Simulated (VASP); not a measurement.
# YRh (Pm-3m) in VASP: a series of runs, part 2 of 2

VASP 6.6.1. The steps go on from the part before.

### 3 Single point, PBEsol

This run uses another cell than the first one, of 21.16 Å³/atom, 1.029 times its volume.

INCAR

```
SYSTEM = YRh
PREC = Accurate
ENCUT = 520
EDIFF = 1E-7
ISMEAR = -1
SIGMA = 0.1
LREAL = .FALSE.
LASPH = .TRUE.
NELM = 80
ALGO = Normal
ISIF = 2
LWAVE = .FALSE.
LCHARG = .TRUE.
GGA = PS
LELF = .TRUE.
LVHAR = .TRUE.
NBANDS = 20
```

KPOINTS

```
regular mesh
0
G
  9 9 9
  0 0 0
```

POSCAR

```
YRh
1.0
    3.4847106779      0.0000000000      0.0000000000
    0.0000000000      3.4847106779      0.0000000000
    0.0000000000      0.0000000000      3.4847106779
Y Rh
1 1
Direct
    0.5000000000      0.5000000000      0.5000000000
    0.0000000000      0.0000000000      0.0000000000
```

Potentials or basis: VASP PAW PBE potentials, release 64 (Y_sv, Rh_pv).

Started as:

```
cat potpaw_PBE.64/Y_sv/POTCAR potpaw_PBE.64/Rh_pv/POTCAR > POTCAR
mpirun -np 1 vasp_std > vasp.out
```

OUTCAR:

```text
SYSTEM = YRh
   PREC = Accurate
   ENCUT = 520
   EDIFF = 1E-7
   ISMEAR = -1
   LREAL = .FALSE.
   LASPH = .TRUE.
   NELM = 80
   ISIF = 2
   GGA = PS

 ion  position               nearest neighbor table
   1  0.500  0.500  0.500-   2 3.02   2 3.02   2 3.02   2 3.02   2 3.02   2 3.02   2 3.02   2 3.02

   2  0.000  0.000  0.000-   1 3.02   1 3.02   1 3.02   1 3.02   1 3.02   1 3.02   1 3.02   1 3.02

  LATTYP: Found a simple cubic cell.
 ALAT       =     3.4847106779

  Lattice vectors:

 A1 = (   3.4847106779,   0.0000000000,   0.0000000000)
 A2 = (   0.0000000000,   3.4847106779,   0.0000000000)
 A3 = (   0.0000000000,   0.0000000000,   3.4847106779)

Analysis of symmetry for initial positions (statically):
=====================================================================
 Subroutine PRICEL returns:
 Original cell was already a primitive cell.

 Routine SETGRP: Setting up the symmetry group for a
 simple cubic supercell.

 Subroutine GETGRP returns: Found 48 space group operations
 (whereof 48 operations were pure point group operations)
 out of a pool of 48 trial point group operations.

The static configuration has the point symmetry O_h .

Analysis of symmetry for dynamics (positions and initial velocities):
=====================================================================
 Subroutine PRICEL returns:
 Original cell was already a primitive cell.

 Routine SETGRP: Setting up the symmetry group for a
 simple cubic supercell.

 Subroutine GETGRP returns: Found 48 space group operations
 (whereof 48 operations were pure point group operations)
 out of a pool of 48 trial point group operations.

The dynamic configuration has the point symmetry O_h .

 Subroutine INISYM returns: Found 48 space group operations
 (whereof 48 operations are pure point group operations),
 and found     1 'primitive' translations

----------------------------------------------------------------------------------------

                                     Primitive cell

  volume of cell :      42.3156

  direct lattice vectors                    reciprocal lattice vectors
     3.484710678  0.000000000  0.000000000     0.286967870  0.000000000  0.000000000
     0.000000000  3.484710678  0.000000000     0.000000000  0.286967870  0.000000000
     0.000000000  0.000000000  3.484710678     0.000000000  0.000000000  0.286967870

  length of vectors
     3.484710678  3.484710678  3.484710678     0.286967870  0.286967870  0.286967870

  position of ions in fractional coordinates (direct lattice)
     0.500000000  0.500000000  0.500000000
     0.000000000  0.000000000  0.000000000

  ion indices of the primitive-cell ions
   primitive index   ion index
                 1           1
                 2           2

----------------------------------------------------------------------------------------

 KPOINTS: regular mesh

Automatic generation of k-mesh.
 Grid dimensions read from file:
 generate k-points for:    9    9    9

 Generating k-lattice:

  Cartesian coordinates                     Fractional coordinates (reciprocal lattice)
     0.031885319  0.000000000  0.000000000     0.111111111  0.000000000  0.000000000
     0.000000000  0.031885319  0.000000000     0.000000000  0.111111111  0.000000000
     0.000000000  0.000000000  0.031885319     0.000000000  0.000000000  0.111111111

  Length of vectors
     0.031885319  0.031885319  0.031885319

  Shift w.r.t. Gamma in fractional coordinates (k-lattice)
     0.000000000  0.000000000  0.000000000

 Subroutine IBZKPT returns following result:
 ===========================================

 Found     35 irreducible k-points:

 Following reciprocal coordinates:
            Coordinates               Weight
  0.000000  0.000000  0.000000      1.000000
  0.111111  0.000000  0.000000      6.000000
  0.222222  0.000000  0.000000      6.000000
  0.333333  0.000000  0.000000      6.000000
  0.444444  0.000000  0.000000      6.000000
  0.111111  0.111111  0.000000     12.000000
[... 16 lines left out ...]
  0.333333  0.333333  0.111111     24.000000
  0.444444  0.333333  0.111111     48.000000
 [... further k-points ...]
   k-points           NKPTS =     35   k-points in BZ     NKDIM =     35   number of bands    NBANDS=     20
   number of dos      NEDOS =    301   number of ions     NIONS =      2
   total plane-waves  NPLWV =  21952
   dimension x,y,z NGX =    28 NGY =   28 NGZ =   28
   dimension x,y,z NGXF=    56 NGYF=   56 NGZF=   56
   ions per type =               1   1
   NGX,Y,Z   is equivalent  to a cutoff of  13.36, 13.36, 13.36 a.u.
   NGXF,Y,Z  is equivalent  to a cutoff of  26.72, 26.72, 26.72 a.u.
 SYSTEM =  YRh
   PREC   = accura    normal or accurate (medium, high low for compatibility)
   ISTART =      0    job   : 0-new  1-cont  2-samecut
   ICHARG =      2    charge: 1-file 2-atom 10-const
   ISPIN  =      1    spin polarized calculation?
   LNONCOLLINEAR =      F non collinear calculations
   LSORBIT =      F    spin-orbit coupling
   LASPH  =      T    aspherical Exc in radial PAW
   ENCUT  =  520.0 eV  38.22 Ry    6.18 a.u.   6.48  6.48  6.48*2*pi/ulx,y,z
   NELM   =     80;   NELMIN=  2; NELMDL= -5     # of ELM steps
   EDIFF  = 0.1E-06   stopping-criterion for ELM
   LREAL  =      F    real-space projection
   EDIFFG = 0.1E-05   stopping-criterion for IOM
   NSW    =      0    number of steps for IOM
   IBRION =     -1    ionic relax: 0-MD 1-quasi-New 2-CG
   NFREE  =      0    steps in history (QN), initial steepest desc. (CG)
   ISIF   =      2    stress and relaxation
   ISYM   =      2    0-nonsym 1-usesym 2-fastsym
   POTIM  = 0.5000    time-step for ionic-motion
   TEBEG  =    0.0;   TEEND  =   0.0 temperature during run
   PSTRESS=    0.0 pullay stress
   NELECT =      26.0000    total number of electrons
   NUPDOWN=      -1.0000    fix difference up-down
   EMIN   =  10.00;   EMAX   =-10.00  energy-range for DOS
   EFERMI =   0.00;   METHOD = LEGACY
   ISMEAR =    -1;   SIGMA  =   0.10  broadening in eV -4-tet -1-fermi 0-gaus
   EFERMI_NEDOS =   21; number of points for ismear=-14 and -15
   IALGO  =     38    algorithm
   IMIX   =      4    mixing-type and parameters
     AMIX     =   0.40;   BMIX     =  1.00
     AMIX_MAG =   1.60;   BMIX_MAG =  1.00
  volume/ion in A,a.u.               =      21.16       142.78
  Fermi-wavevector in a.u.,A,eV,Ry     =   1.391765  2.630054 26.354616  1.937010
  Thomas-Fermi vector in A             =   2.515573
   LORBIT       =      0    0 simple, 1 ext, 2 COOP (PROOUT), +10 PAW based schemes
   GGA     = PS    functional components
   LHFCALC =     F    Hartree Fock is set to
   AEXX    =    0.0000 exact exchange contribution
   IVDW    =     0    specifies the selected vdW correction
   LEPSILON=     F    determine dielectric tensor
   LRPA    =     F    only Hartree local field effects (RPA)
 non-spin polarized calculation
  energy-cutoff  :      520.00
  volume of cell :       42.32
 maximum number of plane-waves:      1157
 NGX is ok and might be reduce to    28
   NGX = 13   NGY = 13   NGZ = 13

 number of electron      25.9999995 magnetization

 Free energy of the ion-electron system (eV)
  ---------------------------------------------------
  ext. energy  EPLUGINS =         0.00000000
  ---------------------------------------------------
  free energy    TOTEN  =       -16.49334553 eV

  energy without entropy =      -16.46947987  energy(sigma->0) =      -16.48141270

 E-fermi :   5.9191     XC(G=0): -11.4938

 val. band max:        5.7679943987   @ k =   0.4444   0.4444   0.4444
 cond. band min:       5.9248066793   @ k =   0.4444   0.4444   0.1111
 fundamental gap:      0.1568122805
 Fermi energy:         5.9191405649

 k-point     1 :       0.0000    0.0000    0.0000
  band No.  band energies     occupation
      1     -39.8074      2.00000
      2     -39.8074      2.00000
      3     -39.8074      2.00000
      4     -36.2705      2.00000
      5     -16.1126      2.00000
      6     -16.1126      2.00000
[... 12 lines left out ...]
     19      13.4480      0.00000
     20      13.4480      0.00000

 k-point     2 :       0.1111    0.0000    0.0000
  band No.  band energies     occupation
      1     -39.8106      2.00000
      2     -39.8071      2.00000
      3     -39.8071      2.00000
      4     -36.2658      2.00000
      5     -16.1670      2.00000
      6     -16.1095      2.00000
[... 498 lines left out ...]
 k-point    24 :       0.4444    0.3333    0.1111
  band No.  band energies     occupation
      1     -39.8286      2.00000
      2     -39.8222      2.00000
      3     -39.8066      2.00000
      4     -36.2094      2.00000
      5     -16.4791      2.00000
      6     -16.3784      2.00000
[... 12 lines left out ...]
     19      12.7011      0.00000
     20      15.6000      0.00000

 [... further k-points ...]
[... 5 lines left out ...]
  --------------------------------------------------------------------------------------
  -------------------------------------------------------------------------------------
  Total       -2.3770305     -2.3770305     -2.3770305     -0.0000000      0.0000000     -0.0000000
  in kB      -90.0005488    -90.0005488    -90.0005488     -0.0000000      0.0000000     -0.0000000
  external PRESSURE =     -90.0005488 kB  Pullay stress =       0.0000000 kB

 VOLUME and BASIS-vectors are now :
 -----------------------------------------------------------------------------
  energy-cutoff  :      520.00
  volume of cell :       42.32
      direct lattice vectors                 reciprocal lattice vectors
     3.484710678  0.000000000  0.000000000     0.286967870  0.000000000  0.000000000
     0.000000000  3.484710678  0.000000000     0.000000000  0.286967870  0.000000000
     0.000000000  0.000000000  3.484710678     0.000000000  0.000000000  0.286967870

 POSITION                                       TOTAL-FORCE (eV/Angst)
 -----------------------------------------------------------------------------------
      1.74236      1.74236      1.74236         0.000000      0.000000      0.000000
      0.00000      0.00000      0.00000         0.000000      0.000000      0.000000
 -----------------------------------------------------------------------------------
    total drift:                               -0.000000      0.000000      0.000000

  FREE ENERGIE OF THE ION-ELECTRON SYSTEM (eV)
  ---------------------------------------------------
  free  energy   TOTEN  =       -16.4933455279 eV

  energy  without entropy=      -16.4694798727  energy(sigma->0) =      -16.48141270
```

OSZICAR:

```text
N       E                     dE             d eps       ncg     rms          rms(c)
DAV:   1     0.195565136137E+03    0.19557E+03   -0.14979E+04  1400   0.133E+03
DAV:   2    -0.923826043903E+01   -0.20480E+03   -0.20009E+03  1540   0.368E+02
DAV:   3    -0.169808717979E+02   -0.77426E+01   -0.76562E+01  2224   0.606E+01
DAV:   4    -0.171422254807E+02   -0.16135E+00   -0.16113E+00  1700   0.646E+00
DAV:   5    -0.171458889468E+02   -0.36635E-02   -0.36632E-02  1828   0.731E-01    0.324E+01
DAV:   6    -0.166158262958E+02    0.53006E+00   -0.60442E-01  1668   0.600E+00    0.206E+01
DAV:   7    -0.165278612843E+02    0.87965E-01   -0.93748E-01  1800   0.582E+00    0.433E+00
DAV:   8    -0.165178253763E+02    0.10036E-01   -0.44512E-01  1592   0.314E+00    0.203E+00
DAV:   9    -0.164939490891E+02    0.23876E-01   -0.14599E-01  1596   0.273E+00    0.787E-01
DAV:  10    -0.164933439949E+02    0.60509E-03   -0.31519E-03  1528   0.372E-01    0.156E-01
DAV:  11    -0.164933467451E+02   -0.27502E-05   -0.23282E-04  1556   0.121E-01    0.274E-02
DAV:  12    -0.164933457988E+02    0.94634E-06   -0.98836E-06  1788   0.205E-02    0.988E-03
DAV:  13    -0.164933454287E+02    0.37004E-06   -0.99668E-07  1660   0.617E-03    0.359E-03
DAV:  14    -0.164933455279E+02   -0.99124E-07   -0.14457E-07  1376   0.251E-03
   1 F= -.16493346E+02 E0= -.16481413E+02  d E =-.238657E-01
```

stdout:

```text
POSCAR found type information on POSCAR Y Rh
 POSCAR found :  2 types and       2 ions
 scaLAPACK will be used
 -----------------------------------------------------------------------------
|                                                                             |
|                                                                             |
|     You enforced a specific xc type in the INCAR file but a different       |
|     I HOPE YOU KNOW WHAT YOU ARE DOING!                                     |
|                                                                             |
 -----------------------------------------------------------------------------

 LDA part: xc-table for (Slater+PW92), standard interpolation
 POSCAR, INCAR and KPOINTS ok, starting setup
 FFT: planning ... GRIDC
 FFT: planning ... GRID_SOFT
 FFT: planning ... GRID
 WAVECAR not read
 entering main loop
```

Run time: 14 s. Hardware: 1 thread of Intel Xeon 6975P-C (Granite Rapids), shared host; peak memory 0.18 GiB.

What came out:

| Item | Value |
| --- | --- |
| Free energy | -16.4933 eV |
| Pressure | -9.0 GPa |
| Band gap on the k mesh | none (metal or under the smearing width) |

Levels at points of the mesh, in eV from the Fermi level:
| k point | band 9 | band 10 | band 11 | band 12 | band 13 | band 14 | band 15 | band 16 | band 17 | band 18 |
| --- | --- | --- | --- | --- | --- | --- | --- | --- | --- | --- |
| (0.00, 0.00, 0.00) | -3.50 | -3.50 | -1.47 | -1.47 | -1.47 | 2.15 | 2.15 | 5.60 | 5.60 | 5.60 |

Caveat: the PAW data sets were made with another functional, which shifts forces and pressure a little.
